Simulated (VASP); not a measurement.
# Sc3PbC (Pm-3m) in VASP: further runs

Sc3PbC is run at these levels: LDA; tasks: single point.

All numbers are computed with VASP 6.6.1; they aren't measurements. Logs are shortened: lines on timing, memory, paths and dates and some standing lists are left out, and cuts for length are marked.

## (1) The cell of the first run

Symmetry: Pm-3m, No. 221, cubic system. The conventional cell has a = 4.430 Å, b = 4.430 Å, c = 4.430 Å, α = 90.00°, β = 90.00°, γ = 90.00°. Sc (site symmetry 4/mmm) has 2 C at 2.22 Å within 2.9 Å. Within 4.1 Å of Pb (site symmetry m-3m) lie 12 Sc at 3.13 Å and 8 C at 3.84 Å. Within 2.9 Å of C (site symmetry m-3m) lie 6 Sc at 2.22 Å.

## (2) Single point, LDA

INCAR reads:

```
PREC = Accurate ; ENCUT = 520
EDIFF = 1E-6 ; ISMEAR = 1
SIGMA = 0.1 ; LREAL = False
LASPH = True ; NELM = 100
ALGO = Normal ; ISIF = 2
LWAVE = False ; LCHARG = True
LELF = True ; LVHAR = True
NBANDS = 34
```

KPOINTS reads:

```
Automatic mesh
0
Gamma
  6 6 6
```

POSCAR reads:

```
Sc3PbC
1.0
    4.4301137044      0.0000000000      0.0000000000
    0.0000000000      4.4301137044      0.0000000000
    0.0000000000      0.0000000000      4.4301137044
Sc Pb C
3 1 1
Direct
    0.0000000000      0.5000000000      0.5000000000
    0.5000000000      0.5000000000      0.0000000000
    0.5000000000      0.0000000000      0.5000000000
    0.0000000000      0.0000000000      0.0000000000
    0.5000000000      0.5000000000      0.5000000000
```

Potentials or basis: VASP PAW LDA potentials, release 64 (Sc_sv, Pb_d, C).

On the command line:

```sh
$ cat potpaw_LDA.64/Sc_sv/POTCAR potpaw_LDA.64/Pb_d/POTCAR potpaw_LDA.64/C/POTCAR > POTCAR
$ mpirun -np 1 vasp_std > vasp.out
```

OUTCAR:

```text
PREC = Accurate
   ENCUT = 520
   EDIFF = 1E-6
   ISMEAR = 1
   LREAL = False
   LASPH = True
   NELM = 100
   ISIF = 2

 ion  position               nearest neighbor table
   1  0.000  0.500  0.500-   5 2.22   5 2.22   4 3.13   2 3.13   2 3.13   4 3.13   3 3.13   4 3.13
                             4 3.13   2 3.13   3 3.13   3 3.13   2 3.13   3 3.13
   2  0.500  0.500  0.000-   5 2.22   5 2.22   4 3.13   1 3.13   1 3.13   3 3.13   3 3.13   3 3.13
                             4 3.13   3 3.13   1 3.13   4 3.13   1 3.13   4 3.13
   3  0.500  0.000  0.500-   5 2.22   5 2.22   4 3.13   1 3.13   2 3.13   4 3.13   1 3.13   2 3.13
                             2 3.13   2 3.13   1 3.13   4 3.13   4 3.13   1 3.13
   4  0.000  0.000  0.000-   1 3.13   2 3.13   3 3.13   1 3.13   3 3.13   1 3.13   2 3.13   1 3.13
                             2 3.13   3 3.13   3 3.13   2 3.13
   5  0.500  0.500  0.500-   1 2.22   2 2.22   3 2.22   2 2.22   3 2.22   1 2.22

  LATTYP: Found a simple cubic cell.
 ALAT       =     4.4301137044

  Lattice vectors:

 A1 = (   4.4301137044,   0.0000000000,   0.0000000000)
 A2 = (   0.0000000000,   4.4301137044,   0.0000000000)
 A3 = (   0.0000000000,   0.0000000000,   4.4301137044)

Analysis of symmetry for initial positions (statically):
=====================================================================
 Subroutine PRICEL returns:
 Original cell was already a primitive cell.

 Routine SETGRP: Setting up the symmetry group for a
 simple cubic supercell.

 Subroutine GETGRP returns: Found 48 space group operations
 (whereof 48 operations were pure point group operations)
 out of a pool of 48 trial point group operations.

The static configuration has the point symmetry O_h .

Analysis of symmetry for dynamics (positions and initial velocities):
=====================================================================
 Subroutine PRICEL returns:
 Original cell was already a primitive cell.

 Routine SETGRP: Setting up the symmetry group for a
 simple cubic supercell.

 Subroutine GETGRP returns: Found 48 space group operations
 (whereof 48 operations were pure point group operations)
 out of a pool of 48 trial point group operations.

The dynamic configuration has the point symmetry O_h .

 Subroutine INISYM returns: Found 48 space group operations
 (whereof 48 operations are pure point group operations),
 and found     1 'primitive' translations

----------------------------------------------------------------------------------------

                                     Primitive cell

  volume of cell :      86.9450

  direct lattice vectors                    reciprocal lattice vectors
     4.430113704  0.000000000  0.000000000     0.225727841  0.000000000  0.000000000
     0.000000000  4.430113704  0.000000000     0.000000000  0.225727841  0.000000000
     0.000000000  0.000000000  4.430113704     0.000000000  0.000000000  0.225727841

  length of vectors
     4.430113704  4.430113704  4.430113704     0.225727841  0.225727841  0.225727841

  position of ions in fractional coordinates (direct lattice)
     0.000000000  0.500000000  0.500000000
     0.500000000  0.500000000  0.000000000
     0.500000000  0.000000000  0.500000000
     0.000000000  0.000000000  0.000000000
     0.500000000  0.500000000  0.500000000

  ion indices of the primitive-cell ions
   primitive index   ion index
                 1           1
                 2           2
                 3           3
                 4           4
                 5           5

----------------------------------------------------------------------------------------

 KPOINTS: Automatic mesh

Automatic generation of k-mesh.
 Grid dimensions read from file:
 generate k-points for:    6    6    6

 Generating k-lattice:

  Cartesian coordinates                     Fractional coordinates (reciprocal lattice)
     0.037621307  0.000000000  0.000000000     0.166666667  0.000000000  0.000000000
     0.000000000  0.037621307  0.000000000     0.000000000  0.166666667  0.000000000
     0.000000000  0.000000000  0.037621307     0.000000000  0.000000000  0.166666667

  Length of vectors
     0.037621307  0.037621307  0.037621307

  Shift w.r.t. Gamma in fractional coordinates (k-lattice)
     0.000000000  0.000000000  0.000000000

 Subroutine IBZKPT returns following result:
 ===========================================

 Found     20 irreducible k-points:

 Following reciprocal coordinates:
            Coordinates               Weight
  0.000000  0.000000  0.000000      1.000000
  0.166667  0.000000  0.000000      6.000000
  0.333333  0.000000  0.000000      6.000000
  0.500000  0.000000  0.000000      3.000000
  0.166667  0.166667  0.000000     12.000000
  0.333333  0.166667  0.000000     24.000000
[... 12 lines left out ...]
  0.500000  0.500000  0.333333      6.000000
  0.500000  0.500000  0.500000      1.000000
   k-points           NKPTS =     20   k-points in BZ     NKDIM =     20   number of bands    NBANDS=     34
   number of dos      NEDOS =    301   number of ions     NIONS =      5
   total plane-waves  NPLWV =  46656
   dimension x,y,z NGX =    36 NGY =   36 NGZ =   36
   dimension x,y,z NGXF=    72 NGYF=   72 NGZF=   72
   ions per type =               3   1   1
   NGX,Y,Z   is equivalent  to a cutoff of  13.51, 13.51, 13.51 a.u.
   NGXF,Y,Z  is equivalent  to a cutoff of  27.02, 27.02, 27.02 a.u.
 SYSTEM =  unknown system
   PREC   = accura    normal or accurate (medium, high low for compatibility)
   ISTART =      0    job   : 0-new  1-cont  2-samecut
   ICHARG =      2    charge: 1-file 2-atom 10-const
   ISPIN  =      1    spin polarized calculation?
   LNONCOLLINEAR =      F non collinear calculations
   LSORBIT =      F    spin-orbit coupling
   LASPH  =      T    aspherical Exc in radial PAW
   ENCUT  =  520.0 eV  38.22 Ry    6.18 a.u.   8.24  8.24  8.24*2*pi/ulx,y,z
   NELM   =    100;   NELMIN=  2; NELMDL= -5     # of ELM steps
   EDIFF  = 0.1E-05   stopping-criterion for ELM
   LREAL  =      F    real-space projection
   EDIFFG = 0.1E-04   stopping-criterion for IOM
   NSW    =      0    number of steps for IOM
   IBRION =     -1    ionic relax: 0-MD 1-quasi-New 2-CG
   NFREE  =      0    steps in history (QN), initial steepest desc. (CG)
   ISIF   =      2    stress and relaxation
   ISYM   =      2    0-nonsym 1-usesym 2-fastsym
   POTIM  = 0.5000    time-step for ionic-motion
   TEBEG  =    0.0;   TEEND  =   0.0 temperature during run
   PSTRESS=    0.0 pullay stress
   NELECT =      51.0000    total number of electrons
   NUPDOWN=      -1.0000    fix difference up-down
   EMIN   =  10.00;   EMAX   =-10.00  energy-range for DOS
   EFERMI =   0.00;   METHOD = LEGACY
   ISMEAR =     1;   SIGMA  =   0.10  broadening in eV -4-tet -1-fermi 0-gaus
   EFERMI_NEDOS =   21; number of points for ismear=-14 and -15
   IALGO  =     38    algorithm
   IMIX   =      4    mixing-type and parameters
     AMIX     =   0.40;   BMIX     =  1.00
     AMIX_MAG =   1.60;   BMIX_MAG =  1.00
  volume/ion in A,a.u.               =      17.39       117.35
  Fermi-wavevector in a.u.,A,eV,Ry     =   1.370408  2.589696 25.552003  1.878019
  Thomas-Fermi vector in A             =   2.496197
   LORBIT       =      0    0 simple, 1 ext, 2 COOP (PROOUT), +10 PAW based schemes
   GGA     = CA    functional components
   LHFCALC =     F    Hartree Fock is set to
   AEXX    =    0.0000 exact exchange contribution
   IVDW    =     0    specifies the selected vdW correction
   LEPSILON=     F    determine dielectric tensor
   LRPA    =     F    only Hartree local field effects (RPA)
 non-spin polarized calculation
 Methfessel and Paxton  Order N= 1 SIGMA  =   0.10
  energy-cutoff  :      520.00
  volume of cell :       86.95
 maximum number of plane-waves:      2364
 NGX is ok and might be reduce to    36
   NGX = 17   NGY = 17   NGZ = 17

 number of electron      50.9999984 magnetization

 Free energy of the ion-electron system (eV)
  ---------------------------------------------------
  ext. energy  EPLUGINS =         0.00000000
  ---------------------------------------------------
  free energy    TOTEN  =       -38.44889799 eV

  energy without entropy =      -38.44856439  energy(sigma->0) =      -38.44878679

 E-fermi :   6.8333     XC(G=0): -11.4827

 val. band max:        6.7989362410   @ k =   0.3333   0.1667   0.0000
 cond. band min:       6.8958618289   @ k =   0.5000   0.1667   0.0000
 fundamental gap:      0.0969255879
 Fermi energy:         6.8333197723

 k-point     1 :       0.0000    0.0000    0.0000
  band No.  band energies     occupation
      1     -41.8829      2.00000
      2     -41.7678      2.00000
      3     -41.7678      2.00000
      4     -21.0967      2.00000
      5     -21.0967      2.00000
      6     -21.0967      2.00000
[... 26 lines left out ...]
     33       9.1310      0.00000
     34       9.5085      0.00000

 k-point     2 :       0.1667    0.0000    0.0000
  band No.  band energies     occupation
      1     -41.8760      2.00000
      2     -41.7745      2.00000
      3     -41.7677      2.00000
      4     -21.0803      2.00000
      5     -21.0803      2.00000
      6     -21.0750      2.00000
[... 26 lines left out ...]
     33       9.6642      0.00000
     34       9.9298      0.00000

 k-point     3 :       0.3333    0.0000    0.0000
  band No.  band energies     occupation
      1     -41.8584      2.00000
      2     -41.7920      2.00000
      3     -41.7675      2.00000
      4     -21.0401      2.00000
      5     -21.0401      2.00000
      6     -21.0184      2.00000
[... 26 lines left out ...]
     33       9.6769      0.00000
     34      10.1528      0.00000
[... 556 lines left out ...]
 k-point    19 :       0.5000    0.5000    0.3333
  band No.  band energies     occupation
      1     -41.8054      2.00000
      2     -41.8054      2.00000
      3     -41.8054      2.00000
      4     -21.1878      2.00000
      5     -21.1137      2.00000
      6     -21.0868      2.00000
[... 26 lines left out ...]
     33       9.5712      0.00000
     34       9.6811      0.00000

 k-point    20 :       0.5000    0.5000    0.5000
  band No.  band energies     occupation
      1     -41.8053      2.00000
      2     -41.8053      2.00000
      3     -41.8053      2.00000
      4     -21.2288      2.00000
      5     -21.1120      2.00000
      6     -21.1120      2.00000
[... 26 lines left out ...]
     33       9.5717      0.00000
     34       9.5717      0.00000

------------------------ aborting loop because EDIFF is reached ----------------------------------------

  FORCE on cell =-STRESS in cart. coord.  units (eV):
  Direction    XX          YY          ZZ          XY          YZ          ZX
  --------------------------------------------------------------------------------------
  -------------------------------------------------------------------------------------
  Total        1.5495285      1.5495285      1.5495285      0.0000000     -0.0000000      0.0000000
  in kB       28.5539062     28.5539062     28.5539062      0.0000000     -0.0000000      0.0000000
  external PRESSURE =      28.5539062 kB  Pullay stress =       0.0000000 kB

 VOLUME and BASIS-vectors are now :
 -----------------------------------------------------------------------------
  energy-cutoff  :      520.00
  volume of cell :       86.95
      direct lattice vectors                 reciprocal lattice vectors
     4.430113704  0.000000000  0.000000000     0.225727841  0.000000000  0.000000000
     0.000000000  4.430113704  0.000000000     0.000000000  0.225727841  0.000000000
     0.000000000  0.000000000  4.430113704     0.000000000  0.000000000  0.225727841

 POSITION                                       TOTAL-FORCE (eV/Angst)
 -----------------------------------------------------------------------------------
      0.00000      2.21506      2.21506         0.000000      0.000000      0.000000
      2.21506      2.21506      0.00000         0.000000      0.000000      0.000000
      2.21506      0.00000      2.21506         0.000000      0.000000      0.000000
      0.00000      0.00000      0.00000         0.000000      0.000000      0.000000
      2.21506      2.21506      2.21506         0.000000      0.000000      0.000000
 -----------------------------------------------------------------------------------
    total drift:                                0.000000      0.000000      0.000000

  FREE ENERGIE OF THE ION-ELECTRON SYSTEM (eV)
  ---------------------------------------------------
  free  energy   TOTEN  =       -38.4488979859 eV

  energy  without entropy=      -38.4485643851  energy(sigma->0) =      -38.44878679
```

Run time: 39 s. Hardware: 1 thread of AMD EPYC 9R45 (Zen 5), shared host; peak memory 0.17 GiB.

What came out:

```yaml
Free_energy: -38.4489 eV
Pressure: 2.9 GPa
Band_gap_on_the_k_mesh: zero (an odd number of electrons rules out a gap without spin polarisation)
```

Caveat: spin-orbit coupling is left out, which moves the levels of the heavy elements.

## (3) Single point, LDA

This run uses another cell than the first one, of 17.74 Å³/atom.

INCAR reads:

```
SYSTEM = Sc3PbC
ALGO = Normal
EDIFF = 1E-6
ENCUT = 520
GGA = CA
ISIF = 2
ISMEAR = 1
LASPH = .True.
LCHARG = .False.
LREAL = .False.
LWAVE = .False.
NBANDS = 34
NELM = 80
PREC = Accurate
SIGMA = 0.1
```

KPOINTS reads:

```
k-points
0
Gamma
  6 6 6
  0 0 0
```

POSCAR, as its differences from that of step 2:

```diff
@@ -2,5 +2,5 @@
 1.0
-    4.4301137044      0.0000000000      0.0000000000
-    0.0000000000      4.4301137044      0.0000000000
-    0.0000000000      0.0000000000      4.4301137044
+    4.4600478131      0.0000000000      0.0000000000
+    0.0000000000      4.4600478131      0.0000000000
+    0.0000000000      0.0000000000      4.4600478131
 Sc Pb C
```

Potentials or basis: VASP PAW LDA potentials, release 64 (Sc_sv, Pb_d, C).

On the command line:

```sh
$ cat potpaw_LDA.64/Sc_sv/POTCAR potpaw_LDA.64/Pb_d/POTCAR potpaw_LDA.64/C/POTCAR > POTCAR
$ mpirun -np 1 vasp_std > vasp.out
```

OUTCAR:

```text
SYSTEM = Sc3PbC
   EDIFF = 1E-6
   ENCUT = 520
   GGA = CA
   ISIF = 2
   ISMEAR = 1
   LASPH = .True.
   LREAL = .False.
   NELM = 80
   PREC = Accurate

 ion  position               nearest neighbor table
   1  0.000  0.500  0.500-   5 2.23   5 2.23   4 3.15   2 3.15   2 3.15   4 3.15   3 3.15   4 3.15
                             4 3.15   2 3.15   3 3.15   3 3.15   2 3.15   3 3.15
   2  0.500  0.500  0.000-   5 2.23   5 2.23   4 3.15   1 3.15   1 3.15   3 3.15   3 3.15   3 3.15
                             4 3.15   3 3.15   1 3.15   4 3.15   1 3.15   4 3.15
   3  0.500  0.000  0.500-   5 2.23   5 2.23   4 3.15   1 3.15   2 3.15   4 3.15   1 3.15   2 3.15
                             2 3.15   2 3.15   1 3.15   4 3.15   4 3.15   1 3.15
   4  0.000  0.000  0.000-   1 3.15   2 3.15   3 3.15   1 3.15   3 3.15   1 3.15   2 3.15   1 3.15
                             2 3.15   3 3.15   3 3.15   2 3.15
   5  0.500  0.500  0.500-   1 2.23   2 2.23   3 2.23   2 2.23   3 2.23   1 2.23

  LATTYP: Found a simple cubic cell.
 ALAT       =     4.4600478131

  Lattice vectors:

 A1 = (   4.4600478131,   0.0000000000,   0.0000000000)
 A2 = (   0.0000000000,   4.4600478131,   0.0000000000)
 A3 = (   0.0000000000,   0.0000000000,   4.4600478131)
[... 180 lines left out ...]
 cond. band min:       6.7246148278   @ k =   0.5000   0.1667   0.0000
 fundamental gap:      0.1016181610
 Fermi energy:         6.6605585735

 k-point     1 :       0.0000    0.0000    0.0000
  band No.  band energies     occupation
      1     -42.1198      2.00000
      2     -42.0142      2.00000
      3     -42.0142      2.00000
      4     -21.3160      2.00000
      5     -21.3160      2.00000
      6     -21.3160      2.00000
[... 729 lines left out ...]
     33       9.3264      0.00000
     34       9.3264      0.00000

------------------------ aborting loop because EDIFF is reached ----------------------------------------

  FORCE on cell =-STRESS in cart. coord.  units (eV):
  Direction    XX          YY          ZZ          XY          YZ          ZX
  --------------------------------------------------------------------------------------
  -------------------------------------------------------------------------------------
  Total        0.2394790      0.2394790      0.2394790     -0.0000000     -0.0000000      0.0000000
  in kB        4.3247355      4.3247355      4.3247355     -0.0000000     -0.0000000      0.0000000
  external PRESSURE =       4.3247355 kB  Pullay stress =       0.0000000 kB

 VOLUME and BASIS-vectors are now :
 -----------------------------------------------------------------------------
  energy-cutoff  :      520.00
  volume of cell :       88.72
      direct lattice vectors                 reciprocal lattice vectors
     4.460047813  0.000000000  0.000000000     0.224212843  0.000000000  0.000000000
     0.000000000  4.460047813  0.000000000     0.000000000  0.224212843  0.000000000
     0.000000000  0.000000000  4.460047813     0.000000000  0.000000000  0.224212843

 POSITION                                       TOTAL-FORCE (eV/Angst)
 -----------------------------------------------------------------------------------
      0.00000      2.23002      2.23002         0.000000      0.000000      0.000000
      2.23002      2.23002      0.00000         0.000000      0.000000      0.000000
      2.23002      0.00000      2.23002         0.000000      0.000000      0.000000
      0.00000      0.00000      0.00000         0.000000      0.000000      0.000000
      2.23002      2.23002      2.23002         0.000000      0.000000      0.000000
 -----------------------------------------------------------------------------------
    total drift:                                0.000000      0.000000      0.000000

  FREE ENERGIE OF THE ION-ELECTRON SYSTEM (eV)
  ---------------------------------------------------
  free  energy   TOTEN  =       -38.4679262759 eV

  energy  without entropy=      -38.4677067987  energy(sigma->0) =      -38.46785312
```

OSZICAR:

```text
N       E                     dE             d eps       ncg     rms          rms(c)
DAV:   1     0.913217118515E+03    0.91322E+03   -0.22623E+04  1368   0.175E+03
DAV:   2     0.560432732207E+02   -0.85717E+03   -0.84272E+03  1744   0.708E+02
DAV:   3    -0.403560706479E+02   -0.96399E+02   -0.93794E+02  2142   0.303E+02
DAV:   4    -0.468811327975E+02   -0.65251E+01   -0.64479E+01  2240   0.670E+01
DAV:   5    -0.471750906945E+02   -0.29396E+00   -0.29337E+00  2312   0.166E+01    0.192E+01
DAV:   6    -0.388834950844E+02    0.82916E+01   -0.48109E+01  2032   0.380E+01    0.615E+00
DAV:   7    -0.385811929894E+02    0.30230E+00   -0.19709E+00  2128   0.981E+00    0.376E+00
DAV:   8    -0.384962606785E+02    0.84932E-01   -0.84199E-01  2070   0.513E+00    0.106E+00
DAV:   9    -0.384687114985E+02    0.27549E-01   -0.19884E-01  2088   0.216E+00    0.356E-01
DAV:  10    -0.384681333809E+02    0.57812E-03   -0.22050E-02  2200   0.935E-01    0.141E-01
DAV:  11    -0.384679164195E+02    0.21696E-03   -0.14100E-03  2256   0.315E-01    0.376E-02
DAV:  12    -0.384679260088E+02   -0.95893E-05   -0.19067E-04  2256   0.830E-02    0.911E-03
DAV:  13    -0.384679262759E+02   -0.26712E-06   -0.75995E-06  1600   0.232E-02
   1 F= -.38467926E+02 E0= -.38467853E+02  d E =-.219477E-03
```

stdout:

```text
POSCAR found type information on POSCAR ScPbC
 POSCAR found :  3 types and       5 ions
 scaLAPACK will be used
 LDA part: xc-table for (Slater(with rela. corr.)+CA(PZ))
 , standard interpolation
 POSCAR, INCAR and KPOINTS ok, starting setup
 FFT: planning ... GRIDC
 FFT: planning ... GRID_SOFT
 FFT: planning ... GRID
 WAVECAR not read
 entering main loop
```

Wall time 46 s (1 thread of AMD EPYC 9R45 (Zen 5), shared host); peak memory 0.17 GiB.

What came out:

```yaml
Free_energy: -38.4679 eV
Pressure: 0.4 GPa
Band_gap_on_the_k_mesh: zero (an odd number of electrons rules out a gap without spin polarisation)
```

Levels at points of the mesh, in eV from the Fermi level:
| k point | band 23 | band 24 | band 25 | band 26 | band 27 | band 28 |
| --- | --- | --- | --- | --- | --- | --- |
| (0.00, 0.00, 0.00) | -1.04 | -1.04 | -0.57 | -0.57 | -0.57 | 1.16 |
| (0.50, 0.00, 0.00) | -1.88 | -1.72 | -1.72 | -0.25 | 0.13 | 1.07 |
| (0.50, 0.50, 0.00) | -2.28 | -2.28 | -1.88 | 0.93 | 0.93 | 1.03 |
| (0.50, 0.50, 0.50) | -2.33 | -2.33 | -2.33 | 0.91 | 0.91 | 0.91 |

Caveat: spin-orbit coupling is left out, which moves the levels of the heavy elements.

The gap in the log of VASP goes by the Fermi energy; the results here count the filled bands.